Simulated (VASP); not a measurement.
# Cs2InBiF6 (Fm-3m) in VASP: a series of runs, part 3 of 3

VASP 6.6.1.

### 4 Relaxation of the atoms, r2SCAN (24.19 Å³/atom)

File POSCAR:

```
Cs2InBiF6
1.0
    0.0000000000      4.9453068784      4.9453068784
    4.9453068784      0.0000000000      4.9453068784
    4.9453068784      4.9453068784      0.0000000000
Cs In Bi F
2 1 1 6
Direct
    0.7500000000      0.7500000000      0.7500000000
    0.2500000000      0.2500000000      0.2500000000
    0.5000000000      0.5000000000      0.5000000000
    0.0000000000      0.0000000000      0.0000000000
    0.7684688247      0.2315311753      0.2315311753
    0.2315311753      0.2315311753      0.7684688247
    0.2315311753      0.7684688247      0.7684688247
    0.2315311753      0.7684688247      0.2315311753
    0.7684688247      0.2315311753      0.7684688247
    0.7684688247      0.7684688247      0.2315311753
```

File INCAR.step1:

```
SYSTEM = Cs2InBiF6
PREC     = Accurate       ! precision mode
ENCUT    = 520            ! plane-wave cutoff, eV
ISMEAR   = 0              ! smearing method
SIGMA    = 0.02           ! smearing width, eV
LREAL    = .False.        ! projectors in reciprocal space
LASPH    = .True.         ! aspherical terms in the spheres
NELM     = 80             ! most SCF steps
GGA      = PE             ! functional
ALGO     = Normal         ! electronic algorithm
EDIFF    = 1E-4           ! SCF threshold, eV
LWAVE    = .True.         ! write WAVECAR
LCHARG   = .False.        ! write CHGCAR
KPAR     = 4
```

File INCAR.step2:

```
SYSTEM = Cs2InBiF6
PREC     = Accurate       ! precision mode
ENCUT    = 520            ! plane-wave cutoff, eV
EDIFF    = 1E-6           ! SCF threshold, eV
ISMEAR   = 0              ! smearing method
SIGMA    = 0.02           ! smearing width, eV
LREAL    = .False.        ! projectors in reciprocal space
LASPH    = .True.         ! aspherical terms in the spheres
NELM     = 80             ! most SCF steps
ALGO     = Normal         ! electronic algorithm
ISIF     = 2              ! what is computed and relaxed
LWAVE    = .False.        ! write WAVECAR
LCHARG   = .False.        ! write CHGCAR
METAGGA  = R2SCAN         ! meta-GGA
LMIXTAU  = .True.       
IBRION   = 2              ! ionic algorithm
NSW      = 50             ! ionic steps
EDIFFG   = -0.01          ! ionic threshold
ISTART   = 1            
KPAR     = 4
```

File KPOINTS:

```
Automatic mesh
0
Gamma
  6 6 6
  0 0 0
```

Potentials or basis: VASP PAW PBE potentials, release 64 (Cs_sv, In_d, Bi_d, F).

On the command line:

```
> cat potpaw_PBE.64/Cs_sv/POTCAR potpaw_PBE.64/In_d/POTCAR potpaw_PBE.64/Bi_d/POTCAR potpaw_PBE.64/F/POTCAR > POTCAR
> cp INCAR.step1 INCAR
> mpirun -np 4 vasp_std > vasp.out
> cp INCAR.step2 INCAR
> mpirun -np 4 vasp_std > vasp.out
```

OUTCAR:

```text
SYSTEM = Cs2InBiF6
   PREC = Accurate
   ENCUT = 520
   EDIFF = 1E-6
   ISMEAR = 0
   LREAL = .False.
   LASPH = .True.
   NELM = 80
   ISIF = 2
   METAGGA = R2SCAN
   IBRION = 2
   NSW = 50
   EDIFFG = -0.01
   ISTART = 1

 ion  position               nearest neighbor table
   1  0.750  0.750  0.750-
   2  0.250  0.250  0.250-
   3  0.500  0.500  0.500-   5 2.66   6 2.66   7 2.66   8 2.66   9 2.66  10 2.66
   4  0.000  0.000  0.000-   5 2.29   6 2.29   7 2.29   8 2.29   9 2.29  10 2.29
   5  0.768  0.232  0.232-   4 2.29   3 2.66
   6  0.232  0.232  0.768-   4 2.29   3 2.66
   7  0.232  0.768  0.768-   4 2.29   3 2.66
   8  0.232  0.768  0.232-   4 2.29   3 2.66
   9  0.768  0.232  0.768-   4 2.29   3 2.66
  10  0.768  0.768  0.232-   4 2.29   3 2.66

  LATTYP: Found a face centered cubic cell.
 ALAT       =     9.8906137568

  Lattice vectors:

 A1 = (   0.0000000000,   4.9453068784,   4.9453068784)
 A2 = (   4.9453068784,   0.0000000000,   4.9453068784)
 A3 = (   4.9453068784,   4.9453068784,   0.0000000000)

Analysis of symmetry for initial positions (statically):
=====================================================================
 Subroutine PRICEL returns:
 Original cell was already a primitive cell.

 Routine SETGRP: Setting up the symmetry group for a
 face centered cubic supercell.

 Subroutine GETGRP returns: Found 48 space group operations
 (whereof 48 operations were pure point group operations)
 out of a pool of 48 trial point group operations.

The static configuration has the point symmetry O_h .

Analysis of symmetry for dynamics (positions and initial velocities):
=====================================================================
 Subroutine PRICEL returns:
 Original cell was already a primitive cell.

 Routine SETGRP: Setting up the symmetry group for a
 face centered cubic supercell.

 Subroutine GETGRP returns: Found 48 space group operations
 (whereof 48 operations were pure point group operations)
 out of a pool of 48 trial point group operations.

The dynamic configuration has the point symmetry O_h .

 Subroutine INISYM returns: Found 48 space group operations
 (whereof 48 operations are pure point group operations),
 and found     1 'primitive' translations

----------------------------------------------------------------------------------------

                                     Primitive cell

  volume of cell :     241.8854

  direct lattice vectors                    reciprocal lattice vectors
     0.000000000  4.945306878  4.945306878    -0.101105960  0.101105960  0.101105960
     4.945306878  0.000000000  4.945306878     0.101105960 -0.101105960  0.101105960
     4.945306878  4.945306878  0.000000000     0.101105960  0.101105960 -0.101105960

  length of vectors
     6.993720058  6.993720058  6.993720058     0.175120660  0.175120660  0.175120660

  position of ions in fractional coordinates (direct lattice)
     0.750000000  0.750000000  0.750000000
     0.250000000  0.250000000  0.250000000
     0.500000000  0.500000000  0.500000000
     0.000000000  0.000000000  0.000000000
     0.768468825  0.231531175  0.231531175
     0.231531175  0.231531175  0.768468825
[... 24 lines left out ...]
 generate k-points for:    6    6    6

 Generating k-lattice:

  Cartesian coordinates                     Fractional coordinates (reciprocal lattice)
    -0.016850993  0.016850993  0.016850993     0.166666667  0.000000000  0.000000000
     0.016850993 -0.016850993  0.016850993     0.000000000  0.166666667  0.000000000
     0.016850993  0.016850993 -0.016850993     0.000000000  0.000000000  0.166666667

  Length of vectors
     0.029186777  0.029186777  0.029186777

  Shift w.r.t. Gamma in fractional coordinates (k-lattice)
     0.000000000  0.000000000  0.000000000

 Subroutine IBZKPT returns following result:
 ===========================================

 Found     16 irreducible k-points:

 Following reciprocal coordinates:
            Coordinates               Weight
  0.000000  0.000000  0.000000      1.000000
  0.166667  0.000000  0.000000      8.000000
  0.333333  0.000000  0.000000      8.000000
  0.500000  0.000000  0.000000      4.000000
  0.166667  0.166667  0.000000      6.000000
  0.333333  0.166667  0.000000     24.000000
[... 8 lines left out ...]
 -0.333333  0.333333  0.166667     24.000000
 -0.333333  0.500000  0.166667     12.000000
   k-points           NKPTS =     16   k-points in BZ     NKDIM =     16   number of bands    NBANDS=     52
   number of dos      NEDOS =    301   number of ions     NIONS =     10
   total plane-waves  NPLWV = 157464
   dimension x,y,z NGX =    54 NGY =   54 NGZ =   54
   dimension x,y,z NGXF=   108 NGYF=  108 NGZF=  108
   ions per type =               2   1   1   6
   NGX,Y,Z   is equivalent  to a cutoff of  12.84, 12.84, 12.84 a.u.
   NGXF,Y,Z  is equivalent  to a cutoff of  25.67, 25.67, 25.67 a.u.
 SYSTEM =  Cs2InBiF6
   PREC   = accura    normal or accurate (medium, high low for compatibility)
   ISTART =      1    job   : 0-new  1-cont  2-samecut
   ICHARG =      0    charge: 1-file 2-atom 10-const
   ISPIN  =      1    spin polarized calculation?
   LNONCOLLINEAR =      F non collinear calculations
   LSORBIT =      F    spin-orbit coupling
   LASPH  =      T    aspherical Exc in radial PAW
   ENCUT  =  520.0 eV  38.22 Ry    6.18 a.u.  13.00 13.00 13.00*2*pi/ulx,y,z
   NELM   =     80;   NELMIN=  2; NELMDL=  0     # of ELM steps
   EDIFF  = 0.1E-05   stopping-criterion for ELM
   LREAL  =      F    real-space projection
   EDIFFG = -.1E-01   stopping-criterion for IOM
   NSW    =     50    number of steps for IOM
   IBRION =      2    ionic relax: 0-MD 1-quasi-New 2-CG
   NFREE  =      1    steps in history (QN), initial steepest desc. (CG)
   ISIF   =      2    stress and relaxation
   ISYM   =      2    0-nonsym 1-usesym 2-fastsym
   POTIM  = 0.5000    time-step for ionic-motion
   TEBEG  =    0.0;   TEEND  =   0.0 temperature during run
   PSTRESS=    0.0 pullay stress
   NELECT =      88.0000    total number of electrons
   NUPDOWN=      -1.0000    fix difference up-down
   EMIN   =  10.00;   EMAX   =-10.00  energy-range for DOS
   EFERMI =   0.00;   METHOD = LEGACY
   ISMEAR =     0;   SIGMA  =   0.02  broadening in eV -4-tet -1-fermi 0-gaus
   EFERMI_NEDOS =   21; number of points for ismear=-14 and -15
   IALGO  =     38    algorithm
   IMIX   =      4    mixing-type and parameters
     AMIX     =   0.40;   BMIX     =  1.00
     AMIX_MAG =   1.60;   BMIX_MAG =  1.00
  volume/ion in A,a.u.               =      24.19       163.23
  Fermi-wavevector in a.u.,A,eV,Ry     =   1.168690  2.208503 18.583315  1.365835
  Thomas-Fermi vector in A             =   2.305173
   LORBIT       =      0    0 simple, 1 ext, 2 COOP (PROOUT), +10 PAW based schemes
   METAGGA = R2SCAN    functional components
   LHFCALC =     F    Hartree Fock is set to
   AEXX    =    0.0000 exact exchange contribution
   IVDW    =     0    specifies the selected vdW correction
   LEPSILON=     F    determine dielectric tensor
   LRPA    =     F    only Hartree local field effects (RPA)
 conjugate gradient relaxation of ions
 non-spin polarized calculation
 Gauss-broadening in eV      SIGMA  =   0.02
  energy-cutoff  :      520.00
  volume of cell :      241.89
 maximum number of plane-waves:      6532
 NGX is ok and might be reduce to    54
   NGX = 25   NGY = 25   NGZ = 25

--------------------------------------- Ionic step        1  -------------------------------------------

 number of electron      87.9999976 magnetization

 Free energy of the ion-electron system (eV)
  ---------------------------------------------------
  ext. energy  EPLUGINS =         0.00000000
  ---------------------------------------------------
  free energy    TOTEN  =      -175.30149915 eV

  energy without entropy =     -175.30149915  energy(sigma->0) =     -175.30149915

------------------------ aborting loop because EDIFF is reached ----------------------------------------

  FORCE on cell =-STRESS in cart. coord.  units (eV):
  Direction    XX          YY          ZZ          XY          YZ          ZX
  --------------------------------------------------------------------------------------
  -------------------------------------------------------------------------------------
  Total       -2.9697782     -2.9697782     -2.9697782      0.0000000      0.0000000      0.0000000
  in kB      -19.6709287    -19.6709287    -19.6709287      0.0000000      0.0000000      0.0000000
  external PRESSURE =     -19.6709287 kB  Pullay stress =       0.0000000 kB
[... 75 lines left out ...]
--------------------------------------- Ionic step        3  -------------------------------------------

 number of electron      87.9999979 magnetization

 Free energy of the ion-electron system (eV)
  ---------------------------------------------------
  ext. energy  EPLUGINS =         0.00000000
  ---------------------------------------------------
  free energy    TOTEN  =      -175.30570893 eV

  energy without entropy =     -175.30570893  energy(sigma->0) =     -175.30570893

 E-fermi :   1.8281     XC(G=0):  -8.6715

 val. band max:        1.6829952301   @ k =   0.0000   0.0000   0.0000
 cond. band min:       4.3792575881   @ k =   0.0000   0.0000   0.0000
 fundamental gap:      2.6962623580
 Fermi energy:         1.8280765056

 k-point     1 :       0.0000    0.0000    0.0000
  band No.  band energies     occupation
      1     -23.1937      2.00000
      2     -23.1937      2.00000
      3     -22.7019      2.00000
      4     -22.4632      2.00000
      5     -22.4632      2.00000
      6     -22.4632      2.00000
[... 906 lines left out ...]
  FREE ENERGIE OF THE ION-ELECTRON SYSTEM (eV)
  ---------------------------------------------------
  free  energy   TOTEN  =      -175.3057089300 eV

  energy  without entropy=     -175.3057089300  energy(sigma->0) =     -175.30570893

 reached required accuracy - stopping structural energy minimisation
```

Wall time 8.5 min (4 MPI ranks of AMD EPYC 9R45 (Zen 5), shared host); peak memory 0.59 GiB.

What came out:

```
Free energy                  : -175.3057 eV
Energy gained by relaxing    : 0.4 meV/atom
Ionic steps                  : 3
Pressure after relaxing      : -1.7 GPa
Largest force after relaxing : 0.004 eV/Å
Band gap on the k mesh       : 2.70 eV
```

Forces on the atoms (eV/Å):
```
Cs   0.000  0.000  0.000
Cs   0.000  0.000  0.000
In   0.000  0.000  0.000
Bi   0.000  0.000  0.000
F   -0.004  0.000  0.000
F    0.000  0.000 -0.004
F    0.004  0.000  0.000
F    0.000 -0.004  0.000
F    0.000  0.004  0.000
F    0.000  0.000  0.004
```

Step by step:
| step | energy change (eV) | largest force (eV/Å) | pressure (GPa) |
| --- | --- | --- | --- |
| 1 | 0.0000 | 0.1286 | -1.97 |
| 2 | -0.0034 | 0.0550 | -1.81 |
| 3 | -0.0042 | 0.0038 | -1.70 |

Final structure:
```cif
data_structure
_symmetry_space_group_name_H-M 'P 1'
_symmetry_Int_Tables_number 1
_cell_length_a 6.9937
_cell_length_b 6.9937
_cell_length_c 6.9937
_cell_angle_alpha 60.000
_cell_angle_beta 60.000
_cell_angle_gamma 60.000
_cell_volume 241.89
loop_
_atom_site_label
_atom_site_type_symbol
_atom_site_fract_x
_atom_site_fract_y
_atom_site_fract_z
_atom_site_occupancy
Cs1 Cs 0.75000 0.75000 0.75000 1
Cs2 Cs 0.25000 0.25000 0.25000 1
In1 In 0.50000 0.50000 0.50000 1
Bi1 Bi 0.00000 0.00000 0.00000 1
F1 F 0.76953 0.23047 0.23047 1
F2 F 0.23047 0.23047 0.76953 1
F3 F 0.23047 0.76953 0.76953 1
F4 F 0.23047 0.76953 0.23047 1
F5 F 0.76953 0.23047 0.76953 1
F6 F 0.76953 0.76953 0.23047 1
```

Levels at points of the mesh, in eV from the valence-band top:
| k point | band 41 | band 42 | band 43 | band 44 | band 45 | band 46 | band 47 | band 48 |
| --- | --- | --- | --- | --- | --- | --- | --- | --- |
| (0.00, 0.00, 0.00) | -3.98 | -3.98 | -3.98 | 0.00 | 2.70 | 2.70 | 2.70 | 4.59 |
| (0.50, 0.00, 0.00) | -4.06 | -4.05 | -2.50 | -1.37 | 3.96 | 3.96 | 4.22 | 4.27 |
| (0.50, 0.50, 0.00) | -4.13 | -3.99 | -2.37 | -0.68 | 2.99 | 3.50 | 3.50 | 5.14 |

Caveat: the PAW data sets were made with another functional, which shifts forces and pressure a little; spin-orbit coupling is left out, which moves the levels of the heavy elements. A k mesh can miss the band edges.

### 5 The runs side by side

```csv
task,cell,gap on the mesh (eV),pressure (GPa)
single point,"a = 6.994 Å, angles 60.0°, 10 atoms, atomic positions A",2.72,-1.6
relaxation of the atoms,"atoms relaxed from a = 6.927 Å, angles 60.0°, 10 atoms, atomic positions B",2.52,-1.0
relaxation of the atoms,"atoms relaxed from a = 6.994 Å, angles 60.0°, 10 atoms, atomic positions C",2.70,-1.7
```

Alike in all rows: level r2SCAN; potentials or basis VASP PAW PBE potentials, release 64 (Cs_sv, In_d, Bi_d, F); no spin polarisation; k mesh 6 × 6 × 6; cutoff (eV) 520; smearing gaussian 0.02 eV.

Caveats: the PAW data sets were made with another functional, which shifts forces and pressure a little; spin-orbit coupling is left out, which moves the levels of the heavy elements.

Total energies depend on the potentials used, so only differences within one code and one set of settings carry meaning.
